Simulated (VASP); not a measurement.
**LiGa: cell size against the level of theory**

Aim: relax LiGa at several levels and hold each cell against experiment. The levels: PBEsol, LDA, PBE, r2SCAN and PBEsol + D3(BJ). LASPH is on for some levels and off for others; the table marks which. The start is a cell from a database of measured crystal structures.

Main program and level: VASP 6.6.1; PBEsol; plane waves and PAW (Li_sv, Ga_d), in the first sound run; inputs show where later runs differ.

### Step 1. Starting point

Before any relaxation, the start is as follows. Symmetry: Fd-3m, No. 227, cubic system. The conventional cell has a = 6.169 Å, b = 6.169 Å, c = 6.169 Å, α = 90.00°, β = 90.00°, γ = 90.00°. Nearest to Li lie 4 Li at 2.67 Å and 4 Ga at 2.67 Å. Nearest to Ga lie 4 Li at 2.67 Å and 4 Ga at 2.67 Å. Farther neighbours are not listed.

### Step 2. Relaxation with PBEsol

Properties are meant for the cell that this level of theory prefers, so cell and atoms are relaxed first (ISIF = 3) until forces and stress are small; EDIFFG sets the threshold. PBEsol restores the gradient expansion of exchange and is tuned for the cells of solids.

Contents of INCAR:

```
SYSTEM = LiGa
PREC = Accurate
ENCUT = 700
EDIFF = 1E-06
NELM = 100
ISMEAR = -1
SIGMA = 0.05
LREAL = .FALSE.
ALGO = Normal
GGA = PS
NBANDS = 22
LORBIT = 11
LWAVE = .FALSE.
LCHARG = .FALSE.
KPAR = 2
IBRION = 2
NSW = 60
ISIF = 3
EDIFFG = -0.01
```

Contents of POSCAR:

```
LiGa
1.0
    0.0000000000      3.0845000000      3.0845000000
    3.0845000000      0.0000000000      3.0845000000
    3.0845000000      3.0845000000      0.0000000000
Li Ga
2 2
Direct
    0.5000000000      0.5000000000      0.5000000000
    0.7500000000      0.7500000000      0.7500000000
    0.0000000000      0.0000000000      0.0000000000
    0.2500000000      0.2500000000      0.2500000000
```

Contents of KPOINTS:

```
Automatic mesh
0
Gamma
6 6 6
0 0 0
```

PAW data sets: Li_sv and Ga_d (PBE family, release 64).

Run with:

```sh
> mpirun -np 2 vasp_std
```

The program printed:

```text
[banner, memory and clock lines left out]
running    2 mpi-ranks, on    1 nodes
 distrk:  each k-point on    1 cores,    2 groups
 distr:  one band on    1 cores,    1 groups

 POSCAR found type information on POSCAR LiGa
 POSCAR found :  2 types and       4 ions
|                                                                             |
|               ----> ADVICE to this user running VASP <----                  |
|                                                                             |
|     You enforced a specific xc type in the INCAR file but a different       |
|     [... a line on the potential file left out ...]
|     I HOPE YOU KNOW WHAT YOU ARE DOING!                                     |
|                                                                             |

 LDA part: xc-table for (Slater+PW92), standard interpolation
 POSCAR, INCAR and KPOINTS ok, starting setup
 FFT: planning ... GRIDC
 FFT: planning ... GRID_SOFT
 FFT: planning ... GRID
 WAVECAR not read
 entering main loop
       N       E                     dE             d eps       ncg     rms          rms(c)
DAV:   1     0.198433577646E+03    0.19843E+03   -0.18739E+04   728   0.283E+03
DAV:   2     0.121149824773E+02   -0.18632E+03   -0.17854E+03   740   0.507E+02
DAV:   3    -0.986794202533E+01   -0.21983E+02   -0.21705E+02  1104   0.124E+02
DAV:   4    -0.120421833563E+02   -0.21742E+01   -0.21248E+01  1174   0.304E+01
DAV:   5    -0.121616782071E+02   -0.11949E+00   -0.11946E+00   954   0.503E+00    0.256E+00
DAV:   6    -0.119861112960E+02    0.17557E+00   -0.40382E-01   892   0.974E+00    0.124E+00
DAV:   7    -0.119535721037E+02    0.32539E-01   -0.49763E-02  1026   0.254E+00    0.382E-01
DAV:   8    -0.119489963014E+02    0.45758E-02   -0.11606E-02  1270   0.105E+00    0.792E-02
DAV:   9    -0.119490445650E+02   -0.48264E-04   -0.59164E-04   864   0.155E-01    0.607E-02
DAV:  10    -0.119490227212E+02    0.21844E-04   -0.11208E-04  1246   0.658E-02    0.205E-02
DAV:  11    -0.119490245893E+02   -0.18682E-05   -0.97305E-06   920   0.241E-02    0.415E-03
DAV:  12    -0.119490256251E+02   -0.10358E-05   -0.17891E-06   820   0.824E-03    0.229E-04
DAV:  13    -0.119490259029E+02   -0.27780E-06   -0.68950E-07   554   0.429E-03
   1 F= -.11949026E+02 E0= -.11946220E+02  d E =-.119490E+02
 curvature:   0.00 expect dE= 0.000E+00 dE for cont linesearch  0.000E+00
 trial: gam= 0.00000 g(F)=  0.298E-47 g(S)=  0.350E-02 ort = 0.000E+00 (trialstep = 0.100E+01)
 search vector abs. value=  0.350E-02
 bond charge predicted
       N       E                     dE             d eps       ncg     rms          rms(c)
DAV:   1    -0.119907203627E+02   -0.41695E-01   -0.48589E-01   782   0.980E+00    0.116E+00
DAV:   2    -0.119591127391E+02    0.31608E-01   -0.68806E-02   848   0.393E+00    0.521E-01
DAV:   3    -0.119524574600E+02    0.66553E-02   -0.67074E-03   996   0.105E+00    0.153E-01
DAV:   4    -0.119514264034E+02    0.10311E-02   -0.93874E-04   910   0.415E-01    0.553E-03
DAV:   5    -0.119514296471E+02   -0.32437E-05   -0.44922E-05  1074   0.502E-02    0.385E-03
DAV:   6    -0.119514301772E+02   -0.53011E-06   -0.19896E-06   734   0.982E-03
   2 F= -.11951430E+02 E0= -.11948800E+02  d E =-.240427E-02
[...]
3 F= -.11951734E+02 E0= -.11949150E+02  d E =-.270792E-02
[...]
4 F= -.11951588E+02 E0= -.11949078E+02  d E =-.256184E-02
 curvature:  -0.56 expect dE=-0.197E-03 dE for cont linesearch -0.197E-03
 ZBRENT: bracketing found
 ZBRENT: interpolating
 opt :   1.5579  next Energy=   -11.951800 (dE=-0.277E-02)
 bond charge predicted
       N       E                     dE             d eps       ncg     rms          rms(c)
DAV:   1    -0.119591549035E+02   -0.75674E-02   -0.92378E-02   770   0.437E+00    0.499E-01
DAV:   2    -0.119532629163E+02    0.58920E-02   -0.12398E-02   836   0.164E+00    0.228E-01
DAV:   3    -0.119519871012E+02    0.12758E-02   -0.13928E-03   990   0.493E-01    0.635E-02
DAV:   4    -0.119517969784E+02    0.19012E-03   -0.19603E-04   902   0.194E-01    0.254E-03
DAV:   5    -0.119517975296E+02   -0.55119E-06   -0.92408E-06  1038   0.263E-02
   5 F= -.11951798E+02 E0= -.11949242E+02  d E =-.277163E-02
 curvature:  -0.19 expect dE=-0.117E-06 dE for cont linesearch -0.117E-06
 trial: gam= 0.00000 g(F)=  0.957E-47 g(S)=  0.620E-06 ort =-0.466E-04 (trialstep = 0.111E+01)
 search vector abs. value=  0.620E-06
 reached required accuracy - stopping structural energy minimisation
```

Elapsed: 30 s, on 2 MPI ranks of Intel Xeon 6975P-C (Granite Rapids), shared host; peak memory 0.48 GiB; 57 s of CPU time.

The logs omit lines about the potential files and the build; timing stands in the text.

From OUTCAR (step 2):

```text
ion  position               nearest neighbor table
   1  0.500  0.500  0.500-   4 2.67   4 2.67   4 2.67   4 2.67
   2  0.750  0.750  0.750-   3 2.67   3 2.67   3 2.67   3 2.67
   3  0.000  0.000  0.000-   2 2.67   2 2.67   2 2.67   4 2.67   4 2.67   4 2.67   4 2.67   2 2.67

  LATTYP: Found a face centered cubic cell.
 ALAT       =     6.1690000000

 Subroutine GETGRP returns: Found 48 space group operations
 (whereof 24 operations were pure point group operations)

The static configuration has the point symmetry T_d .
 The point group associated with its full space group is O_h .

 Found     16 irreducible k-points:

   k-points           NKPTS =     16   k-points in BZ     NKDIM =     16   number of bands    NBANDS=     22

   dimension x,y,z NGX =    40 NGY =   40 NGZ =   40
   dimension x,y,z NGXF=    80 NGYF=   80 NGZF=   80

   ENCUT  =  700.0 eV  51.45 Ry    7.17 a.u.   9.41  9.41  9.41*2*pi/ulx,y,z

   NELECT =      32.0000    total number of electrons

 k-points in reciprocal lattice and weights: Automatic mesh
   0.00000000  0.00000000  0.00000000       0.005
   0.16666667  0.00000000  0.00000000       0.037
   0.33333333  0.00000000  0.00000000       0.037
   0.50000000  0.00000000  0.00000000       0.019
   0.16666667  0.16666667  0.00000000       0.028
   0.33333333  0.16666667  0.00000000       0.111
   0.50000000  0.16666667  0.00000000       0.111
  -0.33333333  0.16666667  0.00000000       0.111
  -0.16666667  0.16666667  0.00000000       0.056
[...]
-0.33333333  0.33333333  0.16666667       0.111
  -0.33333333  0.50000000  0.16666667       0.056

 average (electrostatic) potential at core
       1 -60.4127       2 -60.4127       3 -65.1446       4 -65.1446

 E-fermi :   5.5373

 k-point     1 :       0.0000    0.0000    0.0000
  band No.  band energies     occupation
    ...
      9      -9.7655      2.00000
     10      -9.7655      2.00000
     11      -9.7123      2.00000
     12      -9.7123      2.00000
     13      -5.0640      2.00000
     14       6.0648      0.00005
     15       6.0648      0.00005
     16       6.0648      0.00005
     17       6.3390      0.00000
     18       6.5855      0.00000
    ...

 k-point     2 :       0.1667    0.0000    0.0000
  band No.  band energies     occupation
    ...
     12      -9.7068      2.00000
     13      -4.7926      2.00000
     14       3.0370      2.00000
     15       5.2194      1.99654
     16       5.2194      1.99654
     17       6.1606      0.00001
     18       7.5257      0.00000
     19       7.5257      0.00000
     20       9.1859      0.00000
     21       9.1859      0.00000
    ...

 k-point     3 :       0.3333    0.0000    0.0000
  band No.  band energies     occupation
    ...
     12      -9.7027      2.00000
     13      -4.0337      2.00000
     14       0.4474      2.00000
     15       4.6648      2.00000
     16       4.6648      2.00000
     17       5.7528      0.02649
     18       6.9049      0.00000
     19       6.9049      0.00000
     20      10.5097      0.00000
     21      10.8349      0.00000
    ...

  Total        0.0041406      0.0041406      0.0041406      0.0000000      0.0000000      0.0000000
  in kB        0.1150351      0.1150351      0.1150351      0.0000000      0.0000000      0.0000000
  external PRESSURE =       0.1150351 kB  Pullay stress =       0.0000000 kB

  energy-cutoff  :      700.00
  volume of cell :       57.67
      direct lattice vectors                 reciprocal lattice vectors
     0.000000000  3.066464770  3.066464770    -0.163054213  0.163054213  0.163054213
     3.066464770  0.000000000  3.066464770     0.163054213 -0.163054213  0.163054213
     3.066464770  3.066464770 -0.000000000     0.163054213  0.163054213 -0.163054213

 POSITION                                       TOTAL-FORCE (eV/Angst)
 -----------------------------------------------------------------------------------
      3.06646      3.06646      3.06646         0.000000      0.000000     -0.000000
      4.59970      4.59970      4.59970         0.000000     -0.000000      0.000000
      0.00000      0.00000      0.00000        -0.000000     -0.000000     -0.000000
      1.53323      1.53323      1.53323         0.000000      0.000000      0.000000
 -----------------------------------------------------------------------------------
    total drift:                               -0.000000      0.000000      0.000000

  FREE ENERGIE OF THE ION-ELECTRON SYSTEM (eV)
  ---------------------------------------------------
  free  energy   TOTEN  =       -11.9517975296 eV

  energy  without entropy=      -11.9466872284  energy(sigma->0) =      -11.94924238

 reached required accuracy - stopping structural energy minimisation

 total charge
# of ion       s       p       d       tot
------------------------------------------
    1        2.024   0.076   0.000   2.100
    2        2.024   0.076   0.000   2.100
    3        0.894   0.848   9.937  11.679
    4        0.894   0.848   9.937  11.679
--------------------------------------------------
tot          5.835   1.849  19.875  27.558

[... 3 further parts left out ...]
```

CONTCAR:

```
LiGa
   1.00000000000000
     0.0000000000000000    3.0664647695514531    3.0664647695514531
     3.0664647695514531    0.0000000000000000    3.0664647695514531
     3.0664647695514531    3.0664647695514531   -0.0000000000000000
  Li              Ga
     2     2
Direct
     0.5000000000000000    0.5000000000000000    0.5000000000000000
     0.7500000000000000    0.7500000000000000    0.7500000000000000
     0.0000000000000000    0.0000000000000000    0.0000000000000000
     0.2500000000000000    0.2500000000000000    0.2500000000000000
```

The k-mesh is coarse for a metal. The PAW data sets were made with PBE, which is usual practice but a small mismatch for other functionals. The run keeps the 48 symmetry operations of its start, so it cannot find a distortion of lower symmetry.

Step by step:

```
step  energy less that of the first step (eV)  largest force (eV/Å)  pressure (GPa)  volume (Å³)
   1                                   0.0000                0.0000           -0.85        58.69
   2                                  -0.0024                0.0000           -0.27        58.03
   3                                  -0.0027                0.0000           -0.14        57.82
   4                                  -0.0026                0.0000            0.28        57.39
   5                                  -0.0028                0.0000            0.01        57.67
```

```
conventional cell, symmetrised  before  after  change
                         a (Å)   6.169  6.133  -0.6 %
                         b (Å)   6.169  6.133  -0.6 %
                         c (Å)   6.169  6.133  -0.6 %
              volume (Å³/atom)   14.67  14.42  -1.7 %
```

Final coordinates:

```cif
data_structure
_symmetry_space_group_name_H-M 'P 1'
_symmetry_Int_Tables_number 1
_cell_length_a 4.3366
_cell_length_b 4.3366
_cell_length_c 4.3366
_cell_angle_alpha 60.000
_cell_angle_beta 60.000
_cell_angle_gamma 60.000
_cell_volume 57.67
loop_
_atom_site_label
_atom_site_type_symbol
_atom_site_fract_x
_atom_site_fract_y
_atom_site_fract_z
_atom_site_occupancy
Li1 Li 0.50000 0.50000 0.50000 1
Li2 Li 0.75000 0.75000 0.75000 1
Ga3 Ga 0.00000 0.00000 0.00000 1
Ga4 Ga 0.25000 0.25000 0.25000 1
```

This step gave:

* electrons: 32
* bands: 22
* irreducible k-points: 16
* symmetry operations: 48
* free energy (TOTEN): -11.95 eV
* energy at zero smearing: -11.95 eV
* Fermi energy: 5.537 eV
* pressure: 0.01150 GPa
* metallic: yes
* SCF cycles over all ionic steps: 35

It ends with forces that vanish by symmetry and a pressure of 0.01 GPa. The volume lies -1.7 % from that of the database's start, which holds the thermal and zero-point expansion of its experiment. The conventional cell has a = 6.133 Å.

(Part 1 of 3 ends here.)

[Lines on the potential files, build, host, timing and source positions are cut from VASP's logs without a mark.]

[Logs are printed without paths, hosts, clocks, repeated set-up lines and the standing remarks that a program may print on its own settings, such as how far it seeks lower states.]

[Hosts, paths, dates, database ids (printed as entryN), source tags and the programs' standing remarks are cut or masked in the printed files.]

[A measured line is paired with the nearest computed mode of its activity, which favours agreement.]

[In band tables of VASP the shares of atoms and orbitals are scaled to a sum of 1 inside the atoms' spheres.]
